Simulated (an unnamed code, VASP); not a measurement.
## BPO4 in two plane-wave programs

One calculation is typed for both programs; each brings its own data sets and cutoff. How far apart do they land?

Method: plane waves, with VASP 6.6.1 beside it; relaxation of cell and atoms at LDA, in the unnamed code.

The database entry behind the starting cell is an old determination (1934), so it need not match the best structure at ambient conditions.

## Step 1: Starting point

The structure is tetragonal, space group I-4 (No. 82). Conventional cell: a = 4.332 Å, b = 4.332 Å, c = 6.640 Å, α = 90.00°, β = 90.00°, γ = 90.00°. Nearest to P lie 4 O at 1.54 Å. Nearest to O lie 1 B at 1.44 Å and 1 P at 1.54 Å. Nearest to B lie 4 O at 1.44 Å. Farther neighbours and most contacts between anions are not listed.

## Step 2: unnamed code: relaxation of cell and atoms, LDA

The unnamed code runs on its default PAW (the set named soft_2) files.

The relaxed volume is the usual yardstick between codes: its relative difference is about their pressure difference at one cell divided by the bulk modulus.

The input, input.yaml:

```yaml
crystal:
  lattice:
    - [-2.166, 2.166, 3.32]
    - [2.166, -2.166, 3.32]
    - [2.166, 2.166, -3.32]
  atoms:
    - { symbol: P, position: [0.0, 0.0, 0.0] }
    - { symbol: O, position: [0.007, 0.609, 0.878] }
    - { symbol: O, position: [0.871, 0.993, 0.602] }
    - { symbol: O, position: [0.731, 0.129, 0.122] }
    - { symbol: O, position: [0.391, 0.269, 0.398] }
    - { symbol: B, position: [0.75, 0.25, 0.5] }
hamiltonian:
  xc: lda
  pseudopotentials: { kind: paw }
kpoints:
  mp_grid: { grid: [8, 8, 8] }
scf:
  occupations: { method: gaussian, width: 0.03 }
relax:
  f_tol: 0.01
  max_steps: 60
  cell: { stress_tol: 0.05 }
output:
  forces: true
  stress: true
```

Command:

```console
> dft run input.yaml --threads 4 --pin off --max-ram 9216MiB --backend cpu --events-out ev --progress --plain --runs-dir out
```

Numbers of over 12 decimals in the logs are rounded to 6 here.

The program printed:

```text
Engine: dft, aarch64-unknown-linux-gnu
Pseudopotentials: kind: paw
Pseudopotential: P, paw, valence charge 5, recommended cutoff 420 eV (normal), P.paw
Pseudopotential: O, paw, valence charge 6, recommended cutoff 420 eV (normal), O.paw
Pseudopotential: B, paw, valence charge 3, recommended cutoff 420 eV (normal), B.paw
Functional definition: SPW92
  exchange = slater_x
  correlation = pw_c
Crystal: 6 atoms, lattice volume = 62.304 Å³
Basis set: ecut = 420 eV, 1227 PW (Γ)
Bands: 22, of which v1, the nominal top of the filled ones, is band 16 counted from 1 (15 counted from 0)
Symmetry: 4 space group operations
Space group: I-4 (ITA 82), of the structure as read, at distance tolerance 4.0e-5 Å
k-points: 78 of 512 (time reversal used)
Non-local potential: P, projectors of the file, l = 0: 2, l = 1: 2, l = 2: 2
Non-local potential: O, projectors of the file, l = 0: 2, l = 1: 2, l = 2: 1
Non-local potential: B, projectors of the file, l = 0: 2, l = 1: 2, l = 2: 1
PAW form: soft (Blöchl's): semilocal exchange-correlation on the pseudo side does not see the compensation charge
PAW frozen core: P, regenerated for the run's functional, and the local potential with it (the file was generated under x = pbe(κ = 0.804, μ = 0.219515), c = pbe(β = 0.066725))
PAW frozen core: O, regenerated for the run's functional, and the local potential with it (the file was generated under x = pbe(κ = 0.804, μ = 0.219515), c = pbe(β = 0.066725))
PAW frozen core: B, regenerated for the run's functional, and the local potential with it (the file was generated under x = pbe(κ = 0.804, μ = 0.219515), c = pbe(β = 0.066725))
PAW one-centre angular grid: P, 110 points (default); XC on 64 Gauss nodes
PAW one-centre angular grid: O, 110 points (default); XC on 64 Gauss nodes
PAW one-centre angular grid: B, 110 points (default); XC on 64 Gauss nodes
Initial density: superposition of atomic densities (neutral atoms: chi_scale 0, normalization atom), corrected by the library's trained network
Initial wavefunctions: pseudopotential atomic-orbital guess
Functional: x = slater, c = lda
SCF iter   1: F=—  HF=-3101.024873 eV  |F-HF|=—  |Δ(HF+E_count)|=         —  Δρ=1.28e-2  dr2=8.23e-2  ethr=1.77e-3  ⟨swp⟩=7.5  Hψ=11045  notcnv=0
preconditioner: auto → none  [insulator: Δε(μ)=7.138 eV  Ē_g=17.760 eV  σ=0.030 eV  W_gap=1.00  n_scr=14 (ndim 8)  ℏωp=26.6 eV  f_vac=0.129  D(μ)=0.00/eV (n_scr^D=0)  ε∞_Penn≈3.2]
SCF iter   2: F=—  HF=-3101.002997 eV  |F-HF|=—  |Δ(HF+E_count)|=   2.19e-2  Δρ=5.41e-3  dr2=7.86e-3  ethr=2.57e-4  ⟨swp⟩=2.9  Hψ=3761  notcnv=0  defer=132
SCF iter   3: F=—  HF=-3101.000338 eV  |F-HF|=—  |Δ(HF+E_count)|=   2.66e-3  Δρ=1.76e-3  dr2=7.48e-4  ethr=2.46e-5  ⟨swp⟩=2.5  Hψ=2968  notcnv=0  defer=132
SCF iter   4: F=—  HF=-3101.000137 eV  |F-HF|=—  |Δ(HF+E_count)|=   2.01e-4  Δρ=3.31e-4  dr2=1.10e-4  ethr=2.34e-6  ⟨swp⟩=2.8  Hψ=2897  notcnv=0  defer=132
SCF iter   5: F=—  HF=-3101.000098 eV  |F-HF|=—  |Δ(HF+E_count)|=   3.93e-5  Δρ=9.00e-5  dr2=2.80e-6  ethr=3.43e-7  ⟨swp⟩=2.0  Hψ=2542  notcnv=0  defer=132
SCF iter   6: F=—  HF=-3101.000097 eV  |F-HF|=—  |Δ(HF+E_count)|=   5.56e-7  Δρ=2.09e-5  dr2=7.52e-8  ethr=3.13e-10  ⟨swp⟩=5.0  Hψ=8051  notcnv=0
SCF iter   7: F=-3101.000097 eV  HF=-3101.000097 eV  |F-HF|=3.69e-9  |Δ(HF+E_count)|=   6.24e-9  Δρ=3.39e-6  dr2=4.74e-9  ethr=2.35e-10  ⟨swp⟩=3.0  Hψ=6459  notcnv=0
SCF 1 converged in 7 iterations: F = -3101.000097 eV  dr2 = 4.74e-9
  greatest PAW one-centre occupation: 0.860 electrons in one spin orbital (limit 2), on the O atom at site 4 (counted from 0), in its partial waves of l = 0
relax step   1: F+E_penalty+E_count = -3101.00009738 eV  Δ(F+E_penalty+E_count) = +0.000e0 eV  max|allowed force component| = 9.979e-1 eV/Å  Δτ_max = 0.0000 Å  P = -1.178 GPa  Ω = 62.304 Å³  (7 SCF iters, dr2 threshold 1.00e-7 eV, accepted)
[... from here on, the SCF cycles and remarks between the steps are left out ...]
relax step   2: F+E_penalty+E_count = -3101.03973451 eV  Δ(F+E_penalty+E_count) = -3.964e-2 eV  max|allowed force component| = 5.343e-1 eV/Å  Δτ_max = 0.0108 Å  P = -1.133 GPa  Ω = 62.287 Å³  energy of the carried Pulay correction = +1.140e-4 eV  (5 SCF iters, dr2 threshold 6.00e-7 eV, accepted)
relax step   3: F+E_penalty+E_count = -3101.05789161 eV  Δ(F+E_penalty+E_count) = -1.816e-2 eV  max|allowed force component| = 9.204e-2 eV/Å  Δτ_max = 0.0128 Å  P = +0.197 GPa  Ω = 61.892 Å³  energy of the carried Pulay correction = +2.735e-3 eV  (5 SCF iters, dr2 threshold 6.00e-7 eV, accepted)
relax step   4: F+E_penalty+E_count = -3101.05899070 eV  Δ(F+E_penalty+E_count) = -1.099e-3 eV  max|allowed force component| = 7.335e-2 eV/Å  Δτ_max = 0.0028 Å  P = +0.064 GPa  Ω = 61.878 Å³  energy of the carried Pulay correction = +2.835e-3 eV  (4 SCF iters, dr2 threshold 5.29e-7 eV, accepted)
relax step   5: F+E_penalty+E_count = -3101.06145072 eV  Δ(F+E_penalty+E_count) = -2.460e-3 eV  max|allowed force component| = 1.011e-2 eV/Å  Δτ_max = 0.0066 Å  P = +0.089 GPa  Ω = 61.696 Å³  energy of the carried Pulay correction = +4.050e-3 eV  (5 SCF iters, dr2 threshold 3.36e-7 eV, accepted)
relax step   6: F+E_penalty+E_count = -3101.06164606 eV  Δ(F+E_penalty+E_count) = -1.953e-4 eV  max|allowed force component| = 9.140e-4 eV/Å  Δτ_max = 0.0013 Å  P = -0.001 GPa  Ω = 61.669 Å³  energy of the carried Pulay correction = +4.227e-3 eV  (4 SCF iters, dr2 threshold 2.74e-8 eV, accepted)
relax step   7: F+E_penalty+E_count = -3101.05758042 eV  Δ(F+E_penalty+E_count) = +4.066e-3 eV  max|allowed force component| = 1.078e-3 eV/Å  Δτ_max = 0.0000 Å  P = -0.106 GPa  Ω = 61.669 Å³  stress off target by 1.09e-1 GPa  SCF on the basis re-selected at this cell (its energy is not comparable with the rows above)  (6 SCF iters)
relax step   8: F+E_penalty+E_count = -3101.05823705 eV  Δ(F+E_penalty+E_count) = -6.566e-4 eV  max|allowed force component| = 6.066e-4 eV/Å  Δτ_max = 0.0016 Å  P = -0.000 GPa  Ω = 61.575 Å³  energy of the carried Pulay correction = +6.271e-4 eV  (4 SCF iters, dr2 threshold 2.99e-8 eV, accepted)
relax step   9: F+E_penalty+E_count = -3101.05763682 eV  Δ(F+E_penalty+E_count) = +6.002e-4 eV  max|allowed force component| = 6.099e-4 eV/Å  Δτ_max = 0.0000 Å  P = -0.009 GPa  Ω = 61.575 Å³  stress off target by 1.35e-2 GPa  SCF on the basis re-selected at this cell (its energy is not comparable with the rows above)  (4 SCF iters)
basis re-selected at this cell: Δ(F+E_penalty+E_count) = +6.002e-4 eV, ΔP = -0.009 GPa vs the last step (what re-selecting the basis moved, of the pressure what is left beyond the Pulay correction that the steps carried, after the strain that the cell walked since its last selection, with what the two solves' SCF thresholds leave and, on support functions, any second-order correction that the steps lacked; it is no m [...]
SCF converged after 4 iterations
Free energy (F): -3101.057637 eV
Harris-Foulkes:  -3101.057637 eV  (|F-HF|=2.46e-11)
Internal energy: -3101.057637 eV  (E = F + TS)
E sigma→0 (E₀):  -3101.057637 eV
Fermi energy:    6.533174 eV
--- Per-component energies (eV) ---
  E_band       = -144.440001
  E_kinetic    = 838.299167
  E_local      = -1965.407527  (includes V_loc(G=0)·N_el)
  E_nonlocal   = 244.545569
  E_hartree    = 687.834822
  E_xc         = -384.568194
  E_vxc        = -473.836966  (∫ρ·V_xc dr)
  E_paw        = -1205.485094  (= ΣΔE_a)
  E_vpaw       = -163.720398  (= ΣTr[D̂ρ^β])
  E_aug_tail   = 0.010399  (compensation charges beyond the density's cutoff)
  E_ewald      = -1316.837651
  E_core_change = 0.550872  (= ΣΔE_core)
  E_smearing   = -0.000000  (= −TS)
  E_closure    = 0.000000  (closes the sum)
  Σ components = -3101.057637   (vs F -3101.057637, Δ=0.00e0)
--- Forces (eV/Å), atoms counted from 1 ---
  atom   1  P      0.00000000    -0.00000000     0.00000000
  atom   2  O     -0.00051291     0.00013518    -0.00060995
  atom   3  O     -0.00013518    -0.00051291     0.00060995
  atom   4  O      0.00051291    -0.00013518    -0.00060995
  atom   5  O      0.00013518     0.00051291     0.00060995
  atom   6  B     -0.00000000     0.00000000     0.00000000
  max |Σ_I F_I| component: 6.94e-17 eV/Å
--- Stress (GPa, compression-positive) ---
       -0.013478       0.000000       0.000000
       -0.000000      -0.013478       0.000000
        0.000000       0.000000       0.000054
  P = ⅓ Tr σ = -0.0090 GPa (-0.090 kbar)
--- Relaxed structure (7 steps of the walk, 7 accepted, 2 SCFs on fresh bases) ---
  F+E_penalty+E_count = -3101.05763682 eV   max|allowed force component| = 6.099e-4 eV/Å   (the final SCF, on the basis selected at the relaxed cell)
  cell:  # Å, volume = 61.5753 Å³
    - [-2.156311, 2.156311, 3.310727]
    - [2.156311, -2.156311, 3.310727]
    - [2.156311, 2.156311, -3.310727]
  atoms:
    - { symbol: P, position: [-1.2658363008580305e-19, -1.0051305614753628e-19, 0] }
    - { symbol: O, position: [0.014680, 0.613233, 0.882005] }
    - { symbol: O, position: [0.867325, 0.985320, 0.598552] }
    - { symbol: O, position: [0.731227, 0.132675, 0.117995] }
    - { symbol: O, position: [0.386767, 0.268773, 0.401448] }
    - { symbol: B, position: [0.750000, 0.25, 0.500000] }
```

Run time: 22 s. Hardware: 4 threads of Arm Neoverse V1, shared host; peak memory 0.44 GiB; 86 s of CPU time.

## Step 3: VASP: relaxation of cell and atoms, LDA

The same cell, functional (in two slightly different forms), mesh and smearing now go to VASP, with its own data sets and cutoff.

Lines of VASP's logs that name or quote its potential files are left out.

The input, INCAR:

```
SYSTEM = BPO4
PREC = Accurate
ENCUT = 520
EDIFF = 1E-07
NELM = 100
ISMEAR = 0
SIGMA = 0.03
LREAL = .FALSE.
ALGO = Normal
GGA = CA
NBANDS = 22
LORBIT = 11
LWAVE = .FALSE.
LCHARG = .FALSE.
KPAR = 4
IBRION = 2
NSW = 50
ISIF = 3
EDIFFG = -0.002
```

The input, POSCAR:

```
BPO4
1.0
   -2.1660000000      2.1660000000      3.3200000000
    2.1660000000     -2.1660000000      3.3200000000
    2.1660000000      2.1660000000     -3.3200000000
P O B
1 4 1
Direct
    0.0000000000      0.0000000000      0.0000000000
    0.0070000000      0.6090000000      0.8780000000
    0.8710000000      0.9930000000      0.6020000000
    0.7310000000      0.1290000000      0.1220000000
    0.3910000000      0.2690000000      0.3980000000
    0.7500000000      0.2500000000      0.5000000000
```

The input, KPOINTS:

```
Automatic mesh
0
Gamma
8 8 8
0 0 0
```

The projector-augmented-wave data sets are P, O and B (LDA family, release 64).

Command:

```console
> mpirun -np 4 vasp_std
```

The program printed:

```text
[banner, memory and clock lines left out]
running    4 mpi-ranks, on    1 nodes
 distrk:  each k-point on    1 cores,    4 groups
 distr:  one band on    1 cores,    1 groups

 POSCAR found type information on POSCAR P O B
 POSCAR found :  3 types and       6 ions
 LDA part: xc-table for (Slater(with rela. corr.)+CA(PZ))
 , standard interpolation
 POSCAR, INCAR and KPOINTS ok, starting setup
 FFT: planning ... GRIDC
 FFT: planning ... GRID_SOFT
 FFT: planning ... GRID
 WAVECAR not read
 entering main loop
       N       E                     dE             d eps       ncg     rms          rms(c)
DAV:   1     0.174974508779E+03    0.17497E+03   -0.17580E+04  3440   0.136E+03
DAV:   2    -0.464975041299E+02   -0.22147E+03   -0.21321E+03  4644   0.316E+02
DAV:   3    -0.557458243419E+02   -0.92483E+01   -0.92158E+01  4368   0.674E+01
DAV:   4    -0.558329159941E+02   -0.87092E-01   -0.87052E-01  4200   0.736E+00
DAV:   5    -0.558341493851E+02   -0.12334E-02   -0.12333E-02  4344   0.863E-01    0.235E+01
DAV:   6    -0.508329983165E+02    0.50012E+01   -0.16419E+01  4188   0.282E+01    0.110E+01
DAV:   7    -0.507578032969E+02    0.75195E-01   -0.64798E-01  4362   0.549E+00    0.382E+00
DAV:   8    -0.507148173347E+02    0.42986E-01   -0.38899E-02  4296   0.161E+00    0.963E-01
DAV:   9    -0.507107785818E+02    0.40388E-02   -0.57656E-03  4350   0.581E-01    0.174E-01
DAV:  10    -0.507108443598E+02   -0.65778E-04   -0.28244E-04  4182   0.113E-01    0.106E-01
DAV:  11    -0.507108570424E+02   -0.12683E-04   -0.18797E-05  4356   0.349E-02    0.357E-02
DAV:  12    -0.507108593162E+02   -0.22738E-05   -0.43968E-06  4122   0.159E-02    0.235E-03
DAV:  13    -0.507108594366E+02   -0.12039E-06   -0.41044E-07  3766   0.482E-03    0.134E-03
DAV:  14    -0.507108594317E+02    0.49558E-08   -0.45192E-08  2874   0.161E-03
   1 F= -.50710859E+02 E0= -.50710859E+02  d E =-.507109E+02
[... from here on, the cycles between the ionic steps are left out ...]
   2 F= -.50358034E+02 E0= -.50358034E+02  d E =0.352825E+00
   3 F= -.50771211E+02 E0= -.50771211E+02  d E =-.603512E-01
  12 F= -.50777742E+02 E0= -.50777742E+02  d E =-.575832E-04
  13 F= -.50777803E+02 E0= -.50777803E+02  d E =-.118435E-03
  14 F= -.50777832E+02 E0= -.50777832E+02  d E =-.147756E-03
  15 F= -.50777836E+02 E0= -.50777836E+02  d E =-.152002E-03
  16 F= -.50777851E+02 E0= -.50777851E+02  d E =-.150533E-04
  17 F= -.50777863E+02 E0= -.50777863E+02  d E =-.266735E-04
  18 F= -.50777875E+02 E0= -.50777875E+02  d E =-.120615E-04
  19 F= -.50777894E+02 E0= -.50777894E+02  d E =-.309572E-04
  20 F= -.50777894E+02 E0= -.50777894E+02  d E =-.316043E-04
  21 F= -.50777898E+02 E0= -.50777898E+02  d E =-.373343E-05
  22 F= -.50777900E+02 E0= -.50777900E+02  d E =-.594192E-05
  23 F= -.50777902E+02 E0= -.50777902E+02  d E =-.201630E-05
 trial-energy change:   -0.000002  1 .order   -0.000002   -0.000003   -0.000001
 step:   0.6040(harm=  0.6040)  dis= 0.00018  next Energy=   -50.777903 (dE=-0.214E-05)
 bond charge predicted
       N       E                     dE             d eps       ncg     rms          rms(c)
DAV:   1    -0.507779027296E+02   -0.27420E-06   -0.10398E-04  3450   0.794E-02    0.297E-03
DAV:   2    -0.507779028027E+02   -0.73076E-07   -0.20354E-06  4356   0.107E-02    0.178E-03
DAV:   3    -0.507779027474E+02    0.55221E-07   -0.48673E-08  2880   0.220E-03
  24 F= -.50777903E+02 E0= -.50777903E+02  d E =-.233799E-05
 curvature:  -0.64 expect dE=-0.506E-06 dE for cont linesearch -0.416E-07
 trial: gam=-0.04395 g(F)=  0.634E-06 g(S)=  0.161E-06 ort = 0.987E-06 (trialstep = 0.453E+00)
 search vector abs. value=  0.737E-06
 reached required accuracy - stopping structural energy minimisation
```

[end of part 1 of 2]

[Lines on the potential files, build, host, timing and source positions are cut from VASP's logs without a mark.]

[Logs are printed without paths, hosts, clocks, repeated set-up lines and the standing remarks that a program may print on its own settings, such as how far it seeks lower states.]

[Hosts, paths, dates, database ids (printed as entryN), source tags and the programs' standing remarks are cut or masked in the printed files.]
